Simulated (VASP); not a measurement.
# Tl3C in VASP: single point with PBEsol

Aim: the single point of Tl3C with PBEsol.

Everything below comes from runs of VASP 6.6.1. Logs are shortened: lines on timing, memory, paths and dates and some standing lists are left out, and cuts for length are marked.

## Step 1: The cell of the first run

The cell holds a slab with vacuum, 4 atoms: a = 3.335 Å, b = 3.335 Å, c = 24.446 Å, α = 90.00°, β = 90.00°, γ = 109.47°.

## Step 2: Single point, PBEsol

The input, INCAR:

```
PREC = Accurate
ENCUT = 520
EDIFF = 1E-7
ISMEAR = 0
SIGMA = 0.1
LREAL = False
LASPH = True
NELM = 100
ALGO = Normal
ISIF = 2
LWAVE = False
LCHARG = False
LDIPOL = True
IDIPOL = 3
DIPOL = 0.5 0.5 0.501
GGA = PS
NBANDS = 30
```

The input, KPOINTS:

```
regular mesh
0
Gamma
  9 9 1
```

The input, POSCAR:

```
Tl3C
1.0
    3.3348130646      0.0000000000      0.0000000000
   -1.1116043549      3.1440919093      0.0000000000
    0.0000000000      0.0000000000     24.4457269306
Tl C
3 1
Direct
    0.5000000000      0.5000000000      0.3477090301
    0.0000000000      0.0000000000      0.4590930553
    0.5000000000      0.5000000000      0.5704770805
    0.5000000000      1.0000000000      0.6283296435
```

Potentials or basis: VASP PAW PBE potentials, release 64 (Tl_d, C).

The run is started by

```
cat potpaw_PBE.64/Tl_d/POTCAR potpaw_PBE.64/C/POTCAR > POTCAR
mpirun -np 1 vasp_std > vasp.out
```

OUTCAR:

```text
PREC = Accurate
   ENCUT = 520
   EDIFF = 1E-7
   ISMEAR = 0
   LREAL = False
   LASPH = True
   NELM = 100
   ISIF = 2
   GGA = PS

 ion  position               nearest neighbor table
   1  0.500  0.500  0.348-   2 3.33   2 3.33   2 3.85   2 3.85
   2  0.000  0.000  0.459-   3 3.33   3 3.33   1 3.33   1 3.33   3 3.85   3 3.85   1 3.85   1 3.85

   3  0.500  0.500  0.570-   4 2.19   4 2.19   2 3.33   2 3.33   2 3.85   2 3.85
   4  0.500  0.000  0.628-   3 2.19   3 2.19

  LATTYP: Found a base centered orthorhombic cell.
 ALAT       =     3.8507104411
 B/A-ratio  =     1.4142135624
 C/A-ratio  =     6.3483679972

  Lattice vectors:

 A1 = (   3.3348130646,   0.0000000000,   0.0000000000)
 A2 = (  -1.1116043549,   3.1440919093,   0.0000000000)
 A3 = (   0.0000000000,   0.0000000000,  24.4457269306)

Analysis of symmetry for initial positions (statically):
=====================================================================
 Subroutine PRICEL returns:
 Original cell was already a primitive cell.

 Routine SETGRP: Setting up the symmetry group for a
 base centered orthorhombic supercell.

 Subroutine GETGRP returns: Found  2 space group operations
 (whereof  2 operations were pure point group operations)
 out of a pool of  8 trial point group operations.

The static configuration has the point symmetry C_2 .

Analysis of symmetry for dynamics (positions and initial velocities):
=====================================================================
 Subroutine PRICEL returns:
 Original cell was already a primitive cell.

 Routine SETGRP: Setting up the symmetry group for a
 base centered orthorhombic supercell.

 Subroutine GETGRP returns: Found  2 space group operations
 (whereof  2 operations were pure point group operations)
 out of a pool of  8 trial point group operations.

The dynamic configuration has the point symmetry C_2 .

 Subroutine INISYM returns: Found  2 space group operations
 (whereof  2 operations are pure point group operations),
 and found     1 'primitive' translations

----------------------------------------------------------------------------------------

                                     Primitive cell

  volume of cell :     256.3124

  direct lattice vectors                    reciprocal lattice vectors
     3.334813065  0.000000000  0.000000000     0.299866883  0.106018953  0.000000000
    -1.111604355  3.144091909  0.000000000     0.000000000  0.318056860  0.000000000
     0.000000000  0.000000000 24.445726931     0.000000000  0.000000000  0.040906945

  length of vectors
     3.334813065  3.334813065 24.445726931     0.318056860  0.318056860  0.040906945

  position of ions in fractional coordinates (direct lattice)
     0.500000000  0.500000000  0.347709030
     0.000000000  0.000000000  0.459093055
     0.500000000  0.500000000  0.570477080
     0.500000000  0.000000000  0.628329644

  ion indices of the primitive-cell ions
   primitive index   ion index
                 1           1
                 2           2
                 3           3
                 4           4

----------------------------------------------------------------------------------------

 KPOINTS: regular mesh

Automatic generation of k-mesh.
 Grid dimensions read from file:
 generate k-points for:    9    9    1

 Generating k-lattice:

  Cartesian coordinates                     Fractional coordinates (reciprocal lattice)
     0.033318543  0.011779884  0.000000000     0.111111111  0.000000000  0.000000000
     0.000000000  0.035339651  0.000000000     0.000000000  0.111111111  0.000000000
     0.000000000  0.000000000  0.040906945     0.000000000  0.000000000  1.000000000

  Length of vectors
     0.035339651  0.035339651  0.040906945

  Shift w.r.t. Gamma in fractional coordinates (k-lattice)
     0.000000000  0.000000000  0.000000000

 Subroutine IBZKPT returns following result:
 ===========================================

 Found     41 irreducible k-points:

 Following reciprocal coordinates:
            Coordinates               Weight
  0.000000  0.000000  0.000000      1.000000
  0.111111  0.000000  0.000000      2.000000
  0.000000  0.111111  0.000000      2.000000
  0.222222  0.000000  0.000000      2.000000
  0.000000  0.222222  0.000000      2.000000
  0.333333  0.000000  0.000000      2.000000
[... 16 lines left out ...]
 -0.111111  0.111111  0.000000      2.000000
  0.222222  0.222222  0.000000      2.000000
 [... further k-points ...]
   k-points           NKPTS =     41   k-points in BZ     NKDIM =     41   number of bands    NBANDS=     30
   number of dos      NEDOS =    301   number of ions     NIONS =      4
   total plane-waves  NPLWV = 150528
   dimension x,y,z NGX =    28 NGY =   28 NGZ =  192
   dimension x,y,z NGXF=    56 NGYF=   56 NGZF=  384
   ions per type =               3   1
   NGX,Y,Z   is equivalent  to a cutoff of  13.96, 13.96, 13.06 a.u.
   NGXF,Y,Z  is equivalent  to a cutoff of  27.92, 27.92, 26.11 a.u.
 SYSTEM =  unknown system
   PREC   = accura    normal or accurate (medium, high low for compatibility)
   ISTART =      0    job   : 0-new  1-cont  2-samecut
   ICHARG =      2    charge: 1-file 2-atom 10-const
   ISPIN  =      1    spin polarized calculation?
   LNONCOLLINEAR =      F non collinear calculations
   LSORBIT =      F    spin-orbit coupling
   LASPH  =      T    aspherical Exc in radial PAW
   ENCUT  =  520.0 eV  38.22 Ry    6.18 a.u.   6.20  6.20 45.45*2*pi/ulx,y,z
   NELM   =    100;   NELMIN=  2; NELMDL= -5     # of ELM steps
   EDIFF  = 0.1E-06   stopping-criterion for ELM
   LREAL  =      F    real-space projection
   EDIFFG = 0.1E-05   stopping-criterion for IOM
   NSW    =      0    number of steps for IOM
   IBRION =     -1    ionic relax: 0-MD 1-quasi-New 2-CG
   NFREE  =      0    steps in history (QN), initial steepest desc. (CG)
   ISIF   =      2    stress and relaxation
   ISYM   =      2    0-nonsym 1-usesym 2-fastsym
   POTIM  = 0.5000    time-step for ionic-motion
   TEBEG  =    0.0;   TEEND  =   0.0 temperature during run
   PSTRESS=    0.0 pullay stress
   NELECT =      43.0000    total number of electrons
   NUPDOWN=      -1.0000    fix difference up-down
   EMIN   =  10.00;   EMAX   =-10.00  energy-range for DOS
   EFERMI =   0.00;   METHOD = LEGACY
   ISMEAR =     0;   SIGMA  =   0.10  broadening in eV -4-tet -1-fermi 0-gaus
   EFERMI_NEDOS =   21; number of points for ismear=-14 and -15
   IALGO  =     38    algorithm
   IMIX   =      4    mixing-type and parameters
     AMIX     =   0.40;   BMIX     =  1.00
     AMIX_MAG =   1.60;   BMIX_MAG =  1.00
  volume/ion in A,a.u.               =      64.08       432.42
  Fermi-wavevector in a.u.,A,eV,Ry     =   0.902903  1.706239 11.091929  0.815234
  Thomas-Fermi vector in A             =   2.026163
   LORBIT       =      0    0 simple, 1 ext, 2 COOP (PROOUT), +10 PAW based schemes
   GGA     = PS    functional components
   LHFCALC =     F    Hartree Fock is set to
   AEXX    =    0.0000 exact exchange contribution
   IVDW    =     0    specifies the selected vdW correction
   LEPSILON=     F    determine dielectric tensor
   LRPA    =     F    only Hartree local field effects (RPA)
 non-spin polarized calculation
 Gauss-broadening in eV      SIGMA  =   0.10
  energy-cutoff  :      520.00
  volume of cell :      256.31
 maximum number of plane-waves:      6931
 NGX is ok and might be reduce to    28
   NGX = 13   NGY = 13   NGZ = 91

 dipolmoment           0.000000      0.000000     -0.068237 electrons x Angstroem

 number of electron      43.0000001 magnetization

 dipolmoment           0.000000      0.000000      0.165615 electrons x Angstroem

 Free energy of the ion-electron system (eV)
  ---------------------------------------------------
  ext. energy  EPLUGINS =         0.00000000
  ---------------------------------------------------
  free energy    TOTEN  =       -11.23496466 eV

  energy without entropy =      -11.22207427  energy(sigma->0) =      -11.22851947

 E-fermi :  -0.9658     XC(G=0):  -4.4362

 val. band max:       -0.9792179303   @ k =  -0.4444   0.1111   0.0000
 cond. band min:      -0.9539486036   @ k =  -0.3333   0.3333   0.0000
 fundamental gap:      0.0252693268
 Fermi energy:        -0.9658276574

 k-point     1 :       0.0000    0.0000    0.0000
  band No.  band energies     occupation
      1     -13.6390      2.00000
      2     -12.8671      2.00000
      3     -12.8324      2.00000
      4     -12.7494      2.00000
      5     -12.7163      2.00000
      6     -12.6253      2.00000
[... 22 lines left out ...]
     29       5.7916      0.00000
     30       6.6716      0.00000

 k-point     2 :       0.1111    0.0000    0.0000
  band No.  band energies     occupation
      1     -13.6282      2.00000
      2     -12.8555      2.00000
      3     -12.7799      2.00000
      4     -12.7494      2.00000
      5     -12.6756      2.00000
      6     -12.6286      2.00000
[... 22 lines left out ...]
     29       5.6192      0.00000
     30       6.0854      0.00000

 k-point     3 :       0.0000    0.1111    0.0000
  band No.  band energies     occupation
      1     -13.5775      2.00000
      2     -12.8508      2.00000
      3     -12.7849      2.00000
      4     -12.7433      2.00000
      5     -12.6922      2.00000
      6     -12.6275      2.00000
[... 22 lines left out ...]
     29       5.6902      0.00000
     30       6.1412      0.00000

 k-point     4 :       0.2222    0.0000    0.0000
  band No.  band energies     occupation
      1     -13.6099      2.00000
      2     -12.8558      2.00000
      3     -12.7802      2.00000
      4     -12.7046      2.00000
      5     -12.6205      2.00000
      6     -12.5800      2.00000
[... 22 lines left out ...]
     29       5.2675      0.00000
     30       5.8871      0.00000

 k-point     5 :       0.0000    0.2222    0.0000
  band No.  band energies     occupation
      1     -13.5233      2.00000
      2     -12.8503      2.00000
      3     -12.7673      2.00000
      4     -12.7087      2.00000
      5     -12.6858      2.00000
      6     -12.5893      2.00000
[... 22 lines left out ...]
     29       5.4688      0.00000
     30       5.8291      0.00000
[... 526 lines left out ...]
     29       5.2305      0.00000
     30       6.0276      0.00000

 k-point    22 :       0.1111   -0.2222    0.0000
  band No.  band energies     occupation
      1     -13.5047      2.00000
      2     -12.7624      2.00000
      3     -12.6904      2.00000
      4     -12.6791      2.00000
      5     -12.6413      2.00000
      6     -12.6035      2.00000
[... 22 lines left out ...]
     29       5.7053      0.00000
     30       6.2376      0.00000

 k-point    23 :      -0.1111    0.1111    0.0000
  band No.  band energies     occupation
      1     -13.5624      2.00000
      2     -12.7837      2.00000
      3     -12.7724      2.00000
      4     -12.6796      2.00000
      5     -12.6716      2.00000
      6     -12.6432      2.00000
[... 22 lines left out ...]
     29       5.7111      0.00000
     30       6.0520      0.00000

 k-point    24 :       0.2222    0.2222    0.0000
  band No.  band energies     occupation
      1     -13.5100      2.00000
      2     -12.7452      2.00000
      3     -12.7132      2.00000
      4     -12.6752      2.00000
      5     -12.6341      2.00000
      6     -12.5535      2.00000
[... 22 lines left out ...]
     29       4.2760      0.00000
     30       4.9862      0.00000

 [... further k-points ...]

------------------------ aborting loop because EDIFF is reached ----------------------------------------

 vacuum level on the upper side and lower side of the slab       (xc-potential included)         1.391        -1.408

  FORCE on cell =-STRESS in cart. coord.  units (eV):
  Direction    XX          YY          ZZ          XY          YZ          ZX
  --------------------------------------------------------------------------------------
  -------------------------------------------------------------------------------------
  Total       -1.0060282      1.9423257     -0.2604713     -1.1215871      0.0000000      0.0000000
  in kB       -6.2885578     12.1412375     -1.6281738     -7.0109019      0.0000000      0.0000000
  external PRESSURE =       1.4081686 kB  Pullay stress =       0.0000000 kB

 VOLUME and BASIS-vectors are now :
 -----------------------------------------------------------------------------
  energy-cutoff  :      520.00
  volume of cell :      256.31
      direct lattice vectors                 reciprocal lattice vectors
     3.334813065  0.000000000  0.000000000     0.299866883  0.106018953  0.000000000
    -1.111604355  3.144091909  0.000000000     0.000000000  0.318056860  0.000000000
     0.000000000  0.000000000 24.445726931     0.000000000  0.000000000  0.040906945

 POSITION                                       TOTAL-FORCE (eV/Angst)
 -----------------------------------------------------------------------------------
      1.11160      1.57205      8.50000         0.000000      0.000000      0.045657
      0.00000      0.00000     11.22286         0.000000      0.000000     -0.007623
      1.11160      1.57205     13.94573         0.000000      0.000000     -0.043755
      1.66741      0.00000     15.35997        -0.000000      0.000000      0.005721
 -----------------------------------------------------------------------------------
    total drift:                                0.000000      0.000000     -0.000163

  FREE ENERGIE OF THE ION-ELECTRON SYSTEM (eV)
  ---------------------------------------------------
  free  energy   TOTEN  =       -11.2349646645 eV

  energy  without entropy=      -11.2220742705  energy(sigma->0) =      -11.22851947

 vacuum level on the upper side and lower side of the slab         5.491         2.621
```

Wall time 11 min (1 thread of Intel Xeon Platinum 8259CL at 2.50GHz (Skylake/Cascade Lake), shared host); peak memory 0.55 GiB.

What came out:

| Quantity | Value |
| --- | --- |
| Free energy | -11.2350 eV |
| Largest force | 0.046 eV/Å |
| Band gap on the k mesh | zero (an odd number of electrons rules out a gap without spin polarisation) |

Forces in eV/Å, atoms in the order of the input:
```
Tl   0.000  0.000  0.046
Tl   0.000  0.000 -0.008
Tl   0.000  0.000 -0.044
C    0.000  0.000  0.006
```

Levels at points of the mesh, in eV from the Fermi level:
```tsv
k point	band 17	band 18	band 19	band 20	band 21	band 22	band 23	band 24	band 25	band 26
(0.00, 0.00, 0.00)	-9.44	-7.47	-4.65	-1.17	0.63	0.99	1.04	3.19	4.23	5.34
```

Caveat: the PAW data sets were made with another functional, which shifts forces and pressure a little; spin-orbit coupling is left out, which moves the levels of the heavy elements.
